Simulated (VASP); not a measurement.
# TiAu (P-6m2) in VASP: a series of runs

TiAu is run at these levels: r2SCAN; tasks: single point.

Program: VASP 6.6.1. These are calculated values, not measurements. Logs are shortened: lines on timing, memory, paths and dates and some standing lists are left out, and cuts for length are marked.

### Step 1. The cell of the first run

Symmetry: P-6m2, No. 187, hexagonal system. Conventional cell: a = 3.026 Å, b = 3.026 Å, c = 4.614 Å, α = 90.00°, β = 90.00°, γ = 120.00°. Within 3.8 Å of Ti (site symmetry -6m2) lie 6 Au at 2.89 Å and 6 Ti at 3.03 Å. Au (site symmetry -6m2) has 6 Ti at 2.89 Å and 6 Au at 3.03 Å within 3.8 Å.

### Step 2. Single point, r2SCAN (18.29 Å³/atom)

Input file POSCAR:

```
TiAu
1.0
    3.0257761701      0.0000000000      0.0000000000
   -1.5128880851      2.6203990295      0.0000000000
    0.0000000000      0.0000000000      4.6139461619
Ti Au
1 1
Direct
    0.0000000000      0.0000000000      0.0000000000
    0.3333333333      0.6666666667      0.5000000000
```

Input file INCAR.step1:

```
SYSTEM = TiAu
PREC = Accurate
ENCUT = 550
ISMEAR = -1
SIGMA = 0.05
LREAL = .False.
LASPH = .True.
NELM = 120
NBANDS = 18
GGA = PE
ALGO = Normal
EDIFF = 1E-5
LWAVE = .True.
LCHARG = .False.
GGA_COMPAT = .False.
```

Input file INCAR.step2:

```
SYSTEM = TiAu
PREC = Accurate
ENCUT = 550
EDIFF = 1E-6
ISMEAR = -1
SIGMA = 0.05
LREAL = .False.
LASPH = .True.
NELM = 120
ALGO = Normal
ISIF = 2
LWAVE = .False.
LCHARG = .False.
METAGGA = R2SCAN
LMIXTAU = .True.
NBANDS = 18
ISTART = 1
GGA_COMPAT = .False.
```

Input file KPOINTS:

```
Automatic mesh
0
Gamma
  13 13 7
  0 0 0
```

Potentials or basis: VASP PAW PBE potentials, release 64 (Ti_sv, Au).

Command:

```console
cat potpaw_PBE.64/Ti_sv/POTCAR potpaw_PBE.64/Au/POTCAR > POTCAR
cp INCAR.step1 INCAR
mpirun -np 1 vasp_std > vasp.out
cp INCAR.step2 INCAR
mpirun -np 1 vasp_std > vasp.out
```

OUTCAR:

```text
SYSTEM = TiAu
   PREC = Accurate
   ENCUT = 550
   EDIFF = 1E-6
   ISMEAR = -1
   LREAL = .False.
   LASPH = .True.
   NELM = 120
   ISIF = 2
   METAGGA = R2SCAN
   ISTART = 1

 ion  position               nearest neighbor table
   1  0.000  0.000  0.000-   2 2.89   2 2.89   2 2.89   2 2.89   2 2.89   2 2.89
   2  0.333  0.667  0.500-   1 2.89   1 2.89   1 2.89   1 2.89   1 2.89   1 2.89

  LATTYP: Found a hexagonal cell.
 ALAT       =     3.0257761701
 C/A-ratio  =     1.5248801969

  Lattice vectors:

 A1 = (   3.0257761701,   0.0000000000,   0.0000000000)
 A2 = (  -1.5128880851,   2.6203990295,   0.0000000000)
 A3 = (   0.0000000000,   0.0000000000,   4.6139461619)

Analysis of symmetry for initial positions (statically):
=====================================================================
 Subroutine PRICEL returns:
 Original cell was already a primitive cell.

 Routine SETGRP: Setting up the symmetry group for a
 hexagonal supercell.

 Subroutine GETGRP returns: Found 12 space group operations
 (whereof 12 operations were pure point group operations)
 out of a pool of 24 trial point group operations.

The static configuration has the point symmetry D_3h.

Analysis of symmetry for dynamics (positions and initial velocities):
=====================================================================
 Subroutine PRICEL returns:
 Original cell was already a primitive cell.

 Routine SETGRP: Setting up the symmetry group for a
 hexagonal supercell.

 Subroutine GETGRP returns: Found 12 space group operations
 (whereof 12 operations were pure point group operations)
 out of a pool of 24 trial point group operations.

The dynamic configuration has the point symmetry D_3h.

 Subroutine INISYM returns: Found 12 space group operations
 (whereof 12 operations are pure point group operations),
 and found     1 'primitive' translations

----------------------------------------------------------------------------------------

                                     Primitive cell

  volume of cell :      36.5828

  direct lattice vectors                    reciprocal lattice vectors
     3.025776170  0.000000000  0.000000000     0.330493713  0.190810634  0.000000000
    -1.512888085  2.620399030  0.000000000     0.000000000  0.381621268  0.000000000
     0.000000000  0.000000000  4.613946162     0.000000000  0.000000000  0.216734215

  length of vectors
     3.025776170  3.025776170  4.613946162     0.381621268  0.381621268  0.216734215

  position of ions in fractional coordinates (direct lattice)
     0.000000000  0.000000000  0.000000000
     0.333333333  0.666666667  0.500000000

  ion indices of the primitive-cell ions
   primitive index   ion index
                 1           1
                 2           2

----------------------------------------------------------------------------------------

 KPOINTS: Automatic mesh

Automatic generation of k-mesh.
 Grid dimensions read from file:
 generate k-points for:   13   13    7

 Generating k-lattice:

  Cartesian coordinates                     Fractional coordinates (reciprocal lattice)
     0.025422593  0.014677741  0.000000000     0.076923077  0.000000000  0.000000000
     0.000000000  0.029355482  0.000000000     0.000000000  0.076923077  0.000000000
     0.000000000  0.000000000  0.030962031     0.000000000  0.000000000  0.142857143

  Length of vectors
     0.029355482  0.029355482  0.030962031

  Shift w.r.t. Gamma in fractional coordinates (k-lattice)
     0.000000000  0.000000000  0.000000000

 Subroutine IBZKPT returns following result:
 ===========================================

 Found     84 irreducible k-points:

 Following reciprocal coordinates:
            Coordinates               Weight
  0.000000  0.000000  0.000000      1.000000
  0.076923 -0.000000  0.000000      6.000000
  0.153846 -0.000000  0.000000      6.000000
  0.230769  0.000000  0.000000      6.000000
  0.307692 -0.000000  0.000000      6.000000
  0.384615 -0.000000  0.000000      6.000000
[... 16 lines left out ...]
  0.076923 -0.000000  0.142857     12.000000
  0.153846 -0.000000  0.142857     12.000000
 [... further k-points ...]
   k-points           NKPTS =     84   k-points in BZ     NKDIM =     84   number of bands    NBANDS=     18
   number of dos      NEDOS =    301   number of ions     NIONS =      2
   total plane-waves  NPLWV =  20736
   dimension x,y,z NGX =    24 NGY =   24 NGZ =   36
   dimension x,y,z NGXF=    48 NGYF=   48 NGZF=   72
   ions per type =               1   1
   NGX,Y,Z   is equivalent  to a cutoff of  13.19, 13.19, 12.97 a.u.
   NGXF,Y,Z  is equivalent  to a cutoff of  26.37, 26.37, 25.94 a.u.
 SYSTEM =  TiAu
   PREC   = accura    normal or accurate (medium, high low for compatibility)
   ISTART =      1    job   : 0-new  1-cont  2-samecut
   ICHARG =      0    charge: 1-file 2-atom 10-const
   ISPIN  =      1    spin polarized calculation?
   LNONCOLLINEAR =      F non collinear calculations
   LSORBIT =      F    spin-orbit coupling
   LASPH  =      T    aspherical Exc in radial PAW
   ENCUT  =  550.0 eV  40.42 Ry    6.36 a.u.   5.79  5.79  8.82*2*pi/ulx,y,z
   NELM   =    120;   NELMIN=  2; NELMDL=  0     # of ELM steps
   EDIFF  = 0.1E-05   stopping-criterion for ELM
   LREAL  =      F    real-space projection
[... 7 lines left out ...]
   TEBEG  =    0.0;   TEEND  =   0.0 temperature during run
   PSTRESS=    0.0 pullay stress
   NELECT =      23.0000    total number of electrons
   NUPDOWN=      -1.0000    fix difference up-down
   EMIN   =  10.00;   EMAX   =-10.00  energy-range for DOS
   EFERMI =   0.00;   METHOD = LEGACY
   ISMEAR =    -1;   SIGMA  =   0.05  broadening in eV -4-tet -1-fermi 0-gaus
   EFERMI_NEDOS =   21; number of points for ismear=-14 and -15
   IALGO  =     38    algorithm
   IMIX   =      4    mixing-type and parameters
     AMIX     =   0.40;   BMIX     =  1.00
     AMIX_MAG =   1.60;   BMIX_MAG =  1.00
  volume/ion in A,a.u.               =      18.29       123.44
  Fermi-wavevector in a.u.,A,eV,Ry     =   1.402464  2.650274 26.761388  1.966907
  Thomas-Fermi vector in A             =   2.525224
   LORBIT       =      0    0 simple, 1 ext, 2 COOP (PROOUT), +10 PAW based schemes
   METAGGA = R2SCAN    functional components
   LHFCALC =     F    Hartree Fock is set to
   AEXX    =    0.0000 exact exchange contribution
   IVDW    =     0    specifies the selected vdW correction
   LEPSILON=     F    determine dielectric tensor
   LRPA    =     F    only Hartree local field effects (RPA)
 non-spin polarized calculation
  energy-cutoff  :      550.00
  volume of cell :       36.58
 maximum number of plane-waves:      1091
 NGX is ok and might be reduce to    24
   NGX = 11   NGY = 11   NGZ = 17

 number of electron      23.0000005 magnetization

 Free energy of the ion-electron system (eV)
  ---------------------------------------------------
  ext. energy  EPLUGINS =         0.00000000
  ---------------------------------------------------
  free energy    TOTEN  =       -63.78856341 eV

  energy without entropy =      -63.76245492  energy(sigma->0) =      -63.77550917

 E-fermi :   8.3177     XC(G=0): -12.6921

 val. band max:        8.3106924237   @ k =   0.3846   0.2308   0.2857
 cond. band min:       8.3214280642   @ k =   0.3077   0.1538   0.2857
 fundamental gap:      0.0107356406
 Fermi energy:         8.3176571880

 k-point     1 :       0.0000    0.0000    0.0000
  band No.  band energies     occupation
      1     -51.2756      2.00000
      2     -26.5867      2.00000
      3     -26.2128      2.00000
      4     -26.2128      2.00000
      5      -0.3313      2.00000
      6       2.1549      2.00000
[... 10 lines left out ...]
     17      14.7386      0.00000
     18      22.7878      0.00000

 k-point     2 :       0.0769   -0.0000    0.0000
  band No.  band energies     occupation
      1     -51.2726      2.00000
      2     -26.5838      2.00000
      3     -26.2338      2.00000
      4     -26.2176      2.00000
      5      -0.1590      2.00000
      6       2.2318      2.00000
[... 10 lines left out ...]
     17      14.7309      0.00000
     18      22.6084      0.00000

 k-point     3 :       0.1538   -0.0000    0.0000
  band No.  band energies     occupation
      1     -51.2644      2.00000
      2     -26.5759      2.00000
      3     -26.2915      2.00000
      4     -26.2308      2.00000
      5       0.3351      2.00000
      6       2.4276      2.00000
[... 10 lines left out ...]
     17      14.7140      0.00000
     18      20.8044      0.00000

 k-point     4 :       0.2308    0.0000    0.0000
  band No.  band energies     occupation
      1     -51.2529      2.00000
      2     -26.5648      2.00000
      3     -26.3721      2.00000
      4     -26.2494      2.00000
      5       1.0516      2.00000
      6       2.5987      2.00000
[... 10 lines left out ...]
     17      14.7132      0.00000
     18      18.2705      0.00000

 k-point     5 :       0.3077   -0.0000    0.0000
  band No.  band energies     occupation
      1     -51.2406      2.00000
      2     -26.5529      2.00000
      3     -26.4568      2.00000
      4     -26.2690      2.00000
      5       1.6770      2.00000
      6       2.6860      2.00000
[... 10 lines left out ...]
     17      14.7643      0.00000
     18      15.8184      0.00000

 k-point     6 :       0.3846   -0.0000    0.0000
  band No.  band energies     occupation
      1     -51.2304      2.00000
      2     -26.5430      2.00000
      3     -26.5264      2.00000
      4     -26.2852      2.00000
      5       1.8348      2.00000
      6       2.7250      2.00000
[... 307 lines left out ...]
 k-point    21 :       0.3077    0.3077    0.0000
  band No.  band energies     occupation
      1     -51.2179      2.00000
      2     -26.5309      2.00000
      3     -26.4863      2.00000
      4     -26.4321      2.00000
      5       2.7762      2.00000
      6       3.0856      2.00000
[... 10 lines left out ...]
     17      13.4140      0.00000
     18      17.9183      0.00000

 k-point    22 :       0.0000    0.0000    0.1429
  band No.  band energies     occupation
      1     -51.2755      2.00000
      2     -26.5882      2.00000
      3     -26.2128      2.00000
      4     -26.2128      2.00000
      5      -0.1863      2.00000
      6       2.2196      2.00000
[... 10 lines left out ...]
     17      15.6316      0.00000
     18      22.5941      0.00000

 k-point    23 :       0.0769   -0.0000    0.1429
  band No.  band energies     occupation
      1     -51.2725      2.00000
      2     -26.5853      2.00000
      3     -26.2337      2.00000
      4     -26.2176      2.00000
      5      -0.0153      2.00000
      6       2.2944      2.00000
[... 10 lines left out ...]
     17      15.6606      0.00000
     18      22.4987      0.00000

 k-point    24 :       0.1538   -0.0000    0.1429
  band No.  band energies     occupation
      1     -51.2644      2.00000
      2     -26.5772      2.00000
      3     -26.2914      2.00000
      4     -26.2308      2.00000
      5       0.4728      2.00000
      6       2.4840      2.00000
[... 10 lines left out ...]
     17      15.7628      0.00000
     18      20.9022      0.00000

 [... further k-points ...]
[... 5 lines left out ...]
  --------------------------------------------------------------------------------------
  -------------------------------------------------------------------------------------
  Total       -1.3786958     -1.3786958     -2.4150681      0.0000000     -0.0000000      0.0000000
  in kB      -60.3812753    -60.3812753   -105.7701729      0.0000000     -0.0000000      0.0000000
  external PRESSURE =     -75.5109079 kB  Pullay stress =       0.0000000 kB

 VOLUME and BASIS-vectors are now :
 -----------------------------------------------------------------------------
  energy-cutoff  :      550.00
  volume of cell :       36.58
      direct lattice vectors                 reciprocal lattice vectors
     3.025776170  0.000000000  0.000000000     0.330493713  0.190810634  0.000000000
    -1.512888085  2.620399030  0.000000000     0.000000000  0.381621268  0.000000000
     0.000000000  0.000000000  4.613946162     0.000000000  0.000000000  0.216734215

 POSITION                                       TOTAL-FORCE (eV/Angst)
 -----------------------------------------------------------------------------------
      0.00000      0.00000      0.00000         0.000000      0.000000      0.000000
     -0.00000      1.74693      2.30697         0.000000      0.000000      0.000000
 -----------------------------------------------------------------------------------
    total drift:                                0.000000     -0.000000     -0.000000

  FREE ENERGIE OF THE ION-ELECTRON SYSTEM (eV)
  ---------------------------------------------------
  free  energy   TOTEN  =       -63.7885634095 eV

  energy  without entropy=      -63.7624549209  energy(sigma->0) =      -63.77550917
```

Run time: 4.8 min. Hardware: 1 thread of Intel Xeon 8259CL, shared host; peak memory 0.21 GiB.

Results:

| Quantity | Value |
| --- | --- |
| Free energy | -63.7886 eV |
| Pressure | -7.6 GPa |
| Band gap on the k mesh | zero (an odd number of electrons rules out a gap without spin polarisation) |

Caveat: the cell stands under tension; the PAW data sets were made with another functional, which shifts forces and pressure a little; spin-orbit coupling is left out, which moves the levels of the heavy elements.

(Part 1 of 3 ends here.)
